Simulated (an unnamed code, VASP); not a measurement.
# Cross-check of GaSb between VASP and the unnamed code

One calculation is typed for both programs; each brings its own data sets. How far apart do they land? The cell is taken from a series of runs on this material, whose earlier steps may have relaxed, scaled, displaced or heated it; both programs get it as it stands.

Calculated with the unnamed code; plane waves, with VASP 6.6.1 beside it; LDA.

## (1) The starting structure

Symmetry: F-43m, No. 216, cubic system. Conventional cell: a = 6.089 Å, b = 6.089 Å, c = 6.089 Å, α = 90.00°, β = 90.00°, γ = 90.00°. Ga has 4 Sb at 2.64 Å nearest. Nearest to Sb lie 4 Ga at 2.64 Å. Farther neighbours are not listed.

Coordinates:

```cif
data_structure
_symmetry_space_group_name_H-M 'F-43m'
_symmetry_Int_Tables_number 216
_cell_length_a 6.0892
_cell_length_b 6.0892
_cell_length_c 6.0892
_cell_angle_alpha 90.000
_cell_angle_beta 90.000
_cell_angle_gamma 90.000
_cell_volume 225.78
loop_
_atom_site_label
_atom_site_type_symbol
_atom_site_symmetry_multiplicity
_atom_site_Wyckoff_symbol
_atom_site_fract_x
_atom_site_fract_y
_atom_site_fract_z
_atom_site_occupancy
Ga1 Ga 4 b 0.50000 0.50000 0.50000 1
Sb1 Sb 4 c 0.25000 0.25000 0.25000 1
```

## (2) VASP: zone-centre phonons, LDA

Second derivatives magnify differences that forces hide, and they need a tight electronic threshold.

Lines of VASP's logs that name or quote its potential files are left out.

File INCAR:

```
SYSTEM = GaSb
PREC = Accurate
ENCUT = 500
EDIFF = 1E-08
NELM = 120
ISMEAR = 0
SIGMA = 0.015
LREAL = .FALSE.
ALGO = Normal
GGA = PW92
NBANDS = 15
LORBIT = 11
LWAVE = .FALSE.
LCHARG = .FALSE.
ISIF = 2
ISYM = 2
IBRION = 8
LASPH = .TRUE.
GGA_COMPAT = .FALSE.
EFERMI = MIDGAP
KPAR = 2
```

File POSCAR:

```
GaSb
1.0
   -0.0005418479      3.0443199412      3.0443199412
    3.0443199412     -0.0005418479      3.0443199412
    3.0443199412      3.0443199412     -0.0005418479
Ga Sb
1 1
Direct
    0.0000315759      0.0000315759      0.0000315759
    0.7499684241      0.7499684241      0.7499684241
```

File KPOINTS:

```
Points of the shifted mesh
1728
Reciprocal
 0.0416666667  0.0416666667  0.0416666667 1
 0.0416666667  0.0416666667  0.1250000000 1
 0.0416666667  0.0416666667  0.2083333333 1
 0.0416666667  0.0416666667  0.2916666667 1
 0.0416666667  0.0416666667  0.3750000000 1
 0.0416666667  0.0416666667  0.4583333333 1
 0.0416666667  0.0416666667  0.5416666667 1
 0.0416666667  0.0416666667  0.6250000000 1
 0.0416666667  0.0416666667  0.7083333333 1
 0.0416666667  0.0416666667  0.7916666667 1
 0.0416666667  0.0416666667  0.8750000000 1
 0.0416666667  0.0416666667  0.9583333333 1
 0.0416666667  0.1250000000  0.0416666667 1
 0.0416666667  0.1250000000  0.1250000000 1
 0.0416666667  0.1250000000  0.2083333333 1
 0.0416666667  0.1250000000  0.2916666667 1
 0.0416666667  0.1250000000  0.3750000000 1
 0.0416666667  0.1250000000  0.4583333333 1
 0.0416666667  0.1250000000  0.5416666667 1
 0.0416666667  0.1250000000  0.6250000000 1
 0.0416666667  0.1250000000  0.7083333333 1
 0.0416666667  0.1250000000  0.7916666667 1
 0.0416666667  0.1250000000  0.8750000000 1
 0.0416666667  0.1250000000  0.9583333333 1
 0.0416666667  0.2083333333  0.0416666667 1
 0.0416666667  0.2083333333  0.1250000000 1
 0.0416666667  0.2083333333  0.2083333333 1
 0.0416666667  0.2083333333  0.2916666667 1
 0.0416666667  0.2083333333  0.3750000000 1
 0.0416666667  0.2083333333  0.4583333333 1
 0.0416666667  0.2083333333  0.5416666667 1
 0.0416666667  0.2083333333  0.6250000000 1
 0.0416666667  0.2083333333  0.7083333333 1
 0.0416666667  0.2083333333  0.7916666667 1
 0.0416666667  0.2083333333  0.8750000000 1
 0.0416666667  0.2083333333  0.9583333333 1
 0.0416666667  0.2916666667  0.0416666667 1
 0.0416666667  0.2916666667  0.1250000000 1
 0.0416666667  0.2916666667  0.2083333333 1
 0.0416666667  0.2916666667  0.2916666667 1
 0.0416666667  0.2916666667  0.3750000000 1
 0.0416666667  0.2916666667  0.4583333333 1
 0.0416666667  0.2916666667  0.5416666667 1
 0.0416666667  0.2916666667  0.6250000000 1
 0.0416666667  0.2916666667  0.7083333333 1
 0.0416666667  0.2916666667  0.7916666667 1
 0.0416666667  0.2916666667  0.8750000000 1
 0.0416666667  0.2916666667  0.9583333333 1
 0.0416666667  0.3750000000  0.0416666667 1
 0.0416666667  0.3750000000  0.1250000000 1
 0.0416666667  0.3750000000  0.2083333333 1
 0.0416666667  0.3750000000  0.2916666667 1
 0.0416666667  0.3750000000  0.3750000000 1
 0.0416666667  0.3750000000  0.4583333333 1
 0.0416666667  0.3750000000  0.5416666667 1
 0.0416666667  0.3750000000  0.6250000000 1
 0.0416666667  0.3750000000  0.7083333333 1
 0.0416666667  0.3750000000  0.7916666667 1
 0.0416666667  0.3750000000  0.8750000000 1
 0.0416666667  0.3750000000  0.9583333333 1
 0.0416666667  0.4583333333  0.0416666667 1
 0.0416666667  0.4583333333  0.1250000000 1
 0.0416666667  0.4583333333  0.2083333333 1
 0.0416666667  0.4583333333  0.2916666667 1
 0.0416666667  0.4583333333  0.3750000000 1
 0.0416666667  0.4583333333  0.4583333333 1
 0.0416666667  0.4583333333  0.5416666667 1
 0.0416666667  0.4583333333  0.6250000000 1
 0.0416666667  0.4583333333  0.7083333333 1
 0.0416666667  0.4583333333  0.7916666667 1
 0.0416666667  0.4583333333  0.8750000000 1
 0.0416666667  0.4583333333  0.9583333333 1
 0.0416666667  0.5416666667  0.0416666667 1
 0.0416666667  0.5416666667  0.1250000000 1
 0.0416666667  0.5416666667  0.2083333333 1
 0.0416666667  0.5416666667  0.2916666667 1
 0.0416666667  0.5416666667  0.3750000000 1
 0.0416666667  0.5416666667  0.4583333333 1
 0.0416666667  0.5416666667  0.5416666667 1
 0.0416666667  0.5416666667  0.6250000000 1
 0.0416666667  0.5416666667  0.7083333333 1
 0.0416666667  0.5416666667  0.7916666667 1
 0.0416666667  0.5416666667  0.8750000000 1
 0.0416666667  0.5416666667  0.9583333333 1
 0.0416666667  0.6250000000  0.0416666667 1
 0.0416666667  0.6250000000  0.1250000000 1
 0.0416666667  0.6250000000  0.2083333333 1
 0.0416666667  0.6250000000  0.2916666667 1
 0.0416666667  0.6250000000  0.3750000000 1
 0.0416666667  0.6250000000  0.4583333333 1
 0.0416666667  0.6250000000  0.5416666667 1
 0.0416666667  0.6250000000  0.6250000000 1
 0.0416666667  0.6250000000  0.7083333333 1
 0.0416666667  0.6250000000  0.7916666667 1
 0.0416666667  0.6250000000  0.8750000000 1
 0.0416666667  0.6250000000  0.9583333333 1
 0.0416666667  0.7083333333  0.0416666667 1
 0.0416666667  0.7083333333  0.1250000000 1
 0.0416666667  0.7083333333  0.2083333333 1
 0.0416666667  0.7083333333  0.2916666667 1
 0.0416666667  0.7083333333  0.3750000000 1
 0.0416666667  0.7083333333  0.4583333333 1
 0.0416666667  0.7083333333  0.5416666667 1
 0.0416666667  0.7083333333  0.6250000000 1
 0.0416666667  0.7083333333  0.7083333333 1
 0.0416666667  0.7083333333  0.7916666667 1
 0.0416666667  0.7083333333  0.8750000000 1
 0.0416666667  0.7083333333  0.9583333333 1
 0.0416666667  0.7916666667  0.0416666667 1
 0.0416666667  0.7916666667  0.1250000000 1
 0.0416666667  0.7916666667  0.2083333333 1
 0.0416666667  0.7916666667  0.2916666667 1
[... 1390 lines left out ...]
 0.8750000000  0.4583333333  0.1250000000 1
 0.8750000000  0.4583333333  0.2083333333 1
 0.8750000000  0.4583333333  0.2916666667 1
 0.8750000000  0.4583333333  0.3750000000 1
 0.8750000000  0.4583333333  0.4583333333 1
 0.8750000000  0.4583333333  0.5416666667 1
 0.8750000000  0.4583333333  0.6250000000 1
 0.8750000000  0.4583333333  0.7083333333 1
 0.8750000000  0.4583333333  0.7916666667 1
 0.8750000000  0.4583333333  0.8750000000 1
 0.8750000000  0.4583333333  0.9583333333 1
 0.8750000000  0.5416666667  0.0416666667 1
 0.8750000000  0.5416666667  0.1250000000 1
 0.8750000000  0.5416666667  0.2083333333 1
 0.8750000000  0.5416666667  0.2916666667 1
 0.8750000000  0.5416666667  0.3750000000 1
 0.8750000000  0.5416666667  0.4583333333 1
 0.8750000000  0.5416666667  0.5416666667 1
 0.8750000000  0.5416666667  0.6250000000 1
 0.8750000000  0.5416666667  0.7083333333 1
 0.8750000000  0.5416666667  0.7916666667 1
 0.8750000000  0.5416666667  0.8750000000 1
 0.8750000000  0.5416666667  0.9583333333 1
 0.8750000000  0.6250000000  0.0416666667 1
 0.8750000000  0.6250000000  0.1250000000 1
 0.8750000000  0.6250000000  0.2083333333 1
 0.8750000000  0.6250000000  0.2916666667 1
 0.8750000000  0.6250000000  0.3750000000 1
 0.8750000000  0.6250000000  0.4583333333 1
 0.8750000000  0.6250000000  0.5416666667 1
 0.8750000000  0.6250000000  0.6250000000 1
 0.8750000000  0.6250000000  0.7083333333 1
 0.8750000000  0.6250000000  0.7916666667 1
 0.8750000000  0.6250000000  0.8750000000 1
 0.8750000000  0.6250000000  0.9583333333 1
 0.8750000000  0.7083333333  0.0416666667 1
 0.8750000000  0.7083333333  0.1250000000 1
 0.8750000000  0.7083333333  0.2083333333 1
 0.8750000000  0.7083333333  0.2916666667 1
 0.8750000000  0.7083333333  0.3750000000 1
 0.8750000000  0.7083333333  0.4583333333 1
 0.8750000000  0.7083333333  0.5416666667 1
 0.8750000000  0.7083333333  0.6250000000 1
 0.8750000000  0.7083333333  0.7083333333 1
 0.8750000000  0.7083333333  0.7916666667 1
 0.8750000000  0.7083333333  0.8750000000 1
 0.8750000000  0.7083333333  0.9583333333 1
 0.8750000000  0.7916666667  0.0416666667 1
 0.8750000000  0.7916666667  0.1250000000 1
 0.8750000000  0.7916666667  0.2083333333 1
 0.8750000000  0.7916666667  0.2916666667 1
 0.8750000000  0.7916666667  0.3750000000 1
 0.8750000000  0.7916666667  0.4583333333 1
 0.8750000000  0.7916666667  0.5416666667 1
 0.8750000000  0.7916666667  0.6250000000 1
 0.8750000000  0.7916666667  0.7083333333 1
 0.8750000000  0.7916666667  0.7916666667 1
 0.8750000000  0.7916666667  0.8750000000 1
 0.8750000000  0.7916666667  0.9583333333 1
 0.8750000000  0.8750000000  0.0416666667 1
 0.8750000000  0.8750000000  0.1250000000 1
 0.8750000000  0.8750000000  0.2083333333 1
 0.8750000000  0.8750000000  0.2916666667 1
 0.8750000000  0.8750000000  0.3750000000 1
 0.8750000000  0.8750000000  0.4583333333 1
 0.8750000000  0.8750000000  0.5416666667 1
 0.8750000000  0.8750000000  0.6250000000 1
 0.8750000000  0.8750000000  0.7083333333 1
 0.8750000000  0.8750000000  0.7916666667 1
 0.8750000000  0.8750000000  0.8750000000 1
 0.8750000000  0.8750000000  0.9583333333 1
 0.8750000000  0.9583333333  0.0416666667 1
 0.8750000000  0.9583333333  0.1250000000 1
 0.8750000000  0.9583333333  0.2083333333 1
 0.8750000000  0.9583333333  0.2916666667 1
 0.8750000000  0.9583333333  0.3750000000 1
 0.8750000000  0.9583333333  0.4583333333 1
 0.8750000000  0.9583333333  0.5416666667 1
 0.8750000000  0.9583333333  0.6250000000 1
 0.8750000000  0.9583333333  0.7083333333 1
 0.8750000000  0.9583333333  0.7916666667 1
 0.8750000000  0.9583333333  0.8750000000 1
 0.8750000000  0.9583333333  0.9583333333 1
 0.9583333333  0.0416666667  0.0416666667 1
 0.9583333333  0.0416666667  0.1250000000 1
 0.9583333333  0.0416666667  0.2083333333 1
 0.9583333333  0.0416666667  0.2916666667 1
 0.9583333333  0.0416666667  0.3750000000 1
 0.9583333333  0.0416666667  0.4583333333 1
 0.9583333333  0.0416666667  0.5416666667 1
 0.9583333333  0.0416666667  0.6250000000 1
 0.9583333333  0.0416666667  0.7083333333 1
 0.9583333333  0.0416666667  0.7916666667 1
 0.9583333333  0.0416666667  0.8750000000 1
 0.9583333333  0.0416666667  0.9583333333 1
 0.9583333333  0.1250000000  0.0416666667 1
 0.9583333333  0.1250000000  0.1250000000 1
 0.9583333333  0.1250000000  0.2083333333 1
 0.9583333333  0.1250000000  0.2916666667 1
 0.9583333333  0.1250000000  0.3750000000 1
 0.9583333333  0.1250000000  0.4583333333 1
 0.9583333333  0.1250000000  0.5416666667 1
 0.9583333333  0.1250000000  0.6250000000 1
 0.9583333333  0.1250000000  0.7083333333 1
 0.9583333333  0.1250000000  0.7916666667 1
 0.9583333333  0.1250000000  0.8750000000 1
 0.9583333333  0.1250000000  0.9583333333 1
 0.9583333333  0.2083333333  0.0416666667 1
 0.9583333333  0.2083333333  0.1250000000 1
 0.9583333333  0.2083333333  0.2083333333 1
 0.9583333333  0.2083333333  0.2916666667 1
 0.9583333333  0.2083333333  0.3750000000 1
 0.9583333333  0.2083333333  0.4583333333 1
 0.9583333333  0.2083333333  0.5416666667 1
 0.9583333333  0.2083333333  0.6250000000 1
 0.9583333333  0.2083333333  0.7083333333 1
 0.9583333333  0.2083333333  0.7916666667 1
 0.9583333333  0.2083333333  0.8750000000 1
 0.9583333333  0.2083333333  0.9583333333 1
 0.9583333333  0.2916666667  0.0416666667 1
 0.9583333333  0.2916666667  0.1250000000 1
 0.9583333333  0.2916666667  0.2083333333 1
 0.9583333333  0.2916666667  0.2916666667 1
 0.9583333333  0.2916666667  0.3750000000 1
 0.9583333333  0.2916666667  0.4583333333 1
 0.9583333333  0.2916666667  0.5416666667 1
 0.9583333333  0.2916666667  0.6250000000 1
 0.9583333333  0.2916666667  0.7083333333 1
 0.9583333333  0.2916666667  0.7916666667 1
 0.9583333333  0.2916666667  0.8750000000 1
 0.9583333333  0.2916666667  0.9583333333 1
 0.9583333333  0.3750000000  0.0416666667 1
 0.9583333333  0.3750000000  0.1250000000 1
 0.9583333333  0.3750000000  0.2083333333 1
 0.9583333333  0.3750000000  0.2916666667 1
 0.9583333333  0.3750000000  0.3750000000 1
 0.9583333333  0.3750000000  0.4583333333 1
 0.9583333333  0.3750000000  0.5416666667 1
 0.9583333333  0.3750000000  0.6250000000 1
 0.9583333333  0.3750000000  0.7083333333 1
 0.9583333333  0.3750000000  0.7916666667 1
 0.9583333333  0.3750000000  0.8750000000 1
 0.9583333333  0.3750000000  0.9583333333 1
 0.9583333333  0.4583333333  0.0416666667 1
 0.9583333333  0.4583333333  0.1250000000 1
 0.9583333333  0.4583333333  0.2083333333 1
 0.9583333333  0.4583333333  0.2916666667 1
 0.9583333333  0.4583333333  0.3750000000 1
 0.9583333333  0.4583333333  0.4583333333 1
 0.9583333333  0.4583333333  0.5416666667 1
 0.9583333333  0.4583333333  0.6250000000 1
 0.9583333333  0.4583333333  0.7083333333 1
 0.9583333333  0.4583333333  0.7916666667 1
 0.9583333333  0.4583333333  0.8750000000 1
 0.9583333333  0.4583333333  0.9583333333 1
 0.9583333333  0.5416666667  0.0416666667 1
 0.9583333333  0.5416666667  0.1250000000 1
 0.9583333333  0.5416666667  0.2083333333 1
 0.9583333333  0.5416666667  0.2916666667 1
 0.9583333333  0.5416666667  0.3750000000 1
 0.9583333333  0.5416666667  0.4583333333 1
 0.9583333333  0.5416666667  0.5416666667 1
 0.9583333333  0.5416666667  0.6250000000 1
 0.9583333333  0.5416666667  0.7083333333 1
 0.9583333333  0.5416666667  0.7916666667 1
 0.9583333333  0.5416666667  0.8750000000 1
 0.9583333333  0.5416666667  0.9583333333 1
 0.9583333333  0.6250000000  0.0416666667 1
 0.9583333333  0.6250000000  0.1250000000 1
 0.9583333333  0.6250000000  0.2083333333 1
 0.9583333333  0.6250000000  0.2916666667 1
 0.9583333333  0.6250000000  0.3750000000 1
 0.9583333333  0.6250000000  0.4583333333 1
 0.9583333333  0.6250000000  0.5416666667 1
 0.9583333333  0.6250000000  0.6250000000 1
 0.9583333333  0.6250000000  0.7083333333 1
 0.9583333333  0.6250000000  0.7916666667 1
 0.9583333333  0.6250000000  0.8750000000 1
 0.9583333333  0.6250000000  0.9583333333 1
 0.9583333333  0.7083333333  0.0416666667 1
 0.9583333333  0.7083333333  0.1250000000 1
 0.9583333333  0.7083333333  0.2083333333 1
 0.9583333333  0.7083333333  0.2916666667 1
 0.9583333333  0.7083333333  0.3750000000 1
 0.9583333333  0.7083333333  0.4583333333 1
 0.9583333333  0.7083333333  0.5416666667 1
 0.9583333333  0.7083333333  0.6250000000 1
 0.9583333333  0.7083333333  0.7083333333 1
 0.9583333333  0.7083333333  0.7916666667 1
 0.9583333333  0.7083333333  0.8750000000 1
 0.9583333333  0.7083333333  0.9583333333 1
 0.9583333333  0.7916666667  0.0416666667 1
 0.9583333333  0.7916666667  0.1250000000 1
 0.9583333333  0.7916666667  0.2083333333 1
 0.9583333333  0.7916666667  0.2916666667 1
 0.9583333333  0.7916666667  0.3750000000 1
 0.9583333333  0.7916666667  0.4583333333 1
 0.9583333333  0.7916666667  0.5416666667 1
 0.9583333333  0.7916666667  0.6250000000 1
 0.9583333333  0.7916666667  0.7083333333 1
 0.9583333333  0.7916666667  0.7916666667 1
 0.9583333333  0.7916666667  0.8750000000 1
 0.9583333333  0.7916666667  0.9583333333 1
 0.9583333333  0.8750000000  0.0416666667 1
 0.9583333333  0.8750000000  0.1250000000 1
 0.9583333333  0.8750000000  0.2083333333 1
 0.9583333333  0.8750000000  0.2916666667 1
 0.9583333333  0.8750000000  0.3750000000 1
 0.9583333333  0.8750000000  0.4583333333 1
 0.9583333333  0.8750000000  0.5416666667 1
 0.9583333333  0.8750000000  0.6250000000 1
 0.9583333333  0.8750000000  0.7083333333 1
 0.9583333333  0.8750000000  0.7916666667 1
 0.9583333333  0.8750000000  0.8750000000 1
 0.9583333333  0.8750000000  0.9583333333 1
 0.9583333333  0.9583333333  0.0416666667 1
 0.9583333333  0.9583333333  0.1250000000 1
 0.9583333333  0.9583333333  0.2083333333 1
 0.9583333333  0.9583333333  0.2916666667 1
 0.9583333333  0.9583333333  0.3750000000 1
 0.9583333333  0.9583333333  0.4583333333 1
 0.9583333333  0.9583333333  0.5416666667 1
 0.9583333333  0.9583333333  0.6250000000 1
 0.9583333333  0.9583333333  0.7083333333 1
 0.9583333333  0.9583333333  0.7916666667 1
 0.9583333333  0.9583333333  0.8750000000 1
 0.9583333333  0.9583333333  0.9583333333 1
```

PAW data sets: Ga_d and Sb (LDA family, release 64).

Launch:

```console
$ mpirun -np 2 vasp_std
```

Numbers of over 12 decimals in the logs are rounded to 6 here.

What it wrote:

```text
[banner, memory and clock lines left out]
running    2 mpi-ranks, on    1 nodes
[...]
|                                                                             |
|               ----> ADVICE to this user running VASP <----                  |
|                                                                             |
|     You enforced a specific xc type in the INCAR file but a different       |
|     [... a line on the potential file left out ...]
|     I HOPE YOU KNOW WHAT YOU ARE DOING!                                     |
|                                                                             |

 LDA part: xc-table for (Slater(with rela. corr.)+PW92), standard interpolation
 POSCAR, INCAR and KPOINTS ok, starting setup
[...]
entering main loop
       N       E                     dE             d eps       ncg     rms          rms(c)
DAV:   1     0.811534578823E+02    0.81153E+02   -0.85138E+03 52389   0.145E+03
DAV:   2    -0.241522979285E+01   -0.83569E+02   -0.80769E+02 60492   0.302E+02
DAV:   3    -0.867239116644E+01   -0.62572E+01   -0.62365E+01 62060   0.682E+01
DAV:   4    -0.878539580532E+01   -0.11300E+00   -0.11298E+00 64098   0.103E+01
DAV:   5    -0.878813373055E+01   -0.27379E-02   -0.27379E-02 66849   0.141E+00    0.333E+00
DAV:   6    -0.870043277356E+01    0.87701E-01   -0.74219E-02 77036   0.438E+00    0.193E+00
DAV:   7    -0.866504532613E+01    0.35387E-01   -0.50663E-02 59568   0.180E+00    0.291E-01
DAV:   8    -0.866475994087E+01    0.28539E-03   -0.46667E-03 65795   0.840E-01    0.951E-02
DAV:   9    -0.866483954638E+01   -0.79606E-04   -0.34172E-04 61415   0.166E-01    0.383E-02
DAV:  10    -0.866483279337E+01    0.67530E-05   -0.17021E-05 67366   0.363E-02    0.136E-02
DAV:  11    -0.866483506018E+01   -0.22668E-05   -0.43957E-06 59477   0.197E-02    0.509E-03
DAV:  12    -0.866483503274E+01    0.27442E-07   -0.22470E-07 65756   0.357E-03    0.106E-03
DAV:  13    -0.866483504273E+01   -0.99908E-08   -0.20099E-08 63475   0.126E-03
   1 F= -.86648350E+01 E0= -.86648350E+01  d E =-.983130E-71
 Linear response reoptimize wavefunctions to high precision
DAV:   1    -0.866483504278E+01   -0.48203E-10   -0.78663E-10 52902   0.378E-04
 Linear response DOF=           2
 Linear response progress:
  Degree of freedom:   1/  2
       N       E                     dE             d eps       ncg     rms          rms(c)
RMM:   1    -0.168154529630E+00   -0.16815E+00    0.94649E-02 64472   0.847E+00
RMM:   2    -0.166718228832E+00    0.14363E-02   -0.27630E-02 97090   0.138E+00    0.400E-02
RMM:   3    -0.166867415347E+00   -0.14919E-03   -0.39454E-03100578   0.463E-01    0.254E-02
RMM:   4    -0.166852454948E+00    0.14960E-04   -0.21383E-03110944   0.225E-01    0.151E-02
RMM:   5    -0.166841337880E+00    0.11117E-04   -0.92435E-05107236   0.567E-02    0.434E-03
RMM:   6    -0.166840728141E+00    0.60974E-06   -0.25679E-05108084   0.238E-02    0.741E-04
RMM:   7    -0.166832444780E+00    0.82834E-05   -0.12655E-05105744   0.106E-02    0.578E-04
RMM:   8    -0.166833893919E+00   -0.14491E-05   -0.45456E-06105194   0.499E-03    0.269E-04
[...]
RMM:  13    -0.166836330004E+00   -0.10216E-06   -0.16154E-07108360   0.154E-04    0.119E-06
RMM:  14    -0.166836282098E+00    0.47906E-07   -0.70665E-08103183   0.878E-05    0.522E-06
RMM:  15    -0.166836315927E+00   -0.33829E-07   -0.62330E-08107129   0.546E-05    0.158E-06
RMM:  16    -0.166836320522E+00   -0.45954E-08   -0.16503E-08109661   0.375E-05    0.967E-07
 first order change of Fermi-energy  -0.16372E+01
 force on displaced ion       1 direction 1 :  -8.023  -0.002  -0.002
 Linear response progress:
  Degree of freedom:   2/  2
       N       E                     dE             d eps       ncg     rms          rms(c)
RMM:   1    -0.294190325109E-01   -0.29419E-01    0.17719E-03104543   0.139E+00
RMM:   2    -0.265911015096E-01    0.28279E-02   -0.36718E-03 95212   0.391E-01    0.671E-02
RMM:   3    -0.265178824018E-01    0.73219E-04   -0.22065E-04105807   0.105E-01    0.358E-02
RMM:   4    -0.265323652814E-01   -0.14483E-04   -0.44855E-05105625   0.446E-02    0.458E-03
RMM:   5    -0.265372236218E-01   -0.48583E-05   -0.61979E-06110200   0.157E-02    0.292E-03
RMM:   6    -0.265302511759E-01    0.69724E-05   -0.83363E-07105471   0.497E-03    0.768E-04
RMM:   7    -0.265292346595E-01    0.10165E-05   -0.90563E-08108593   0.153E-03    0.308E-04
RMM:   8    -0.265288151051E-01    0.41955E-06   -0.18827E-08103967   0.573E-04    0.954E-05
RMM:   9    -0.265287610341E-01    0.54071E-07   -0.38110E-09107383   0.220E-04    0.378E-05
RMM:  10    -0.265287714269E-01   -0.10393E-07   -0.71605E-10103538   0.884E-05    0.176E-06
RMM:  11    -0.265287660090E-01    0.54180E-08   -0.73467E-10106828   0.349E-05    0.361E-06
 first order change of Fermi-energy   0.16372E+01
 force on displaced ion       2 direction 1 :  -8.044  -0.002  -0.002
 Linear response finished
```

[end of part 1 of 2]

[Lines on the potential files, build, host, timing and source positions are cut from VASP's logs without a mark.]

[Logs are printed without paths, hosts, clocks, repeated set-up lines and the standing remarks that a program may print on its own settings, such as how far it seeks lower states.]

[Hosts, paths, dates, database ids (printed as entryN), source tags and the programs' standing remarks are cut or masked in the printed files.]

[VASP runs that did not converge can be left out without a line of their own.]
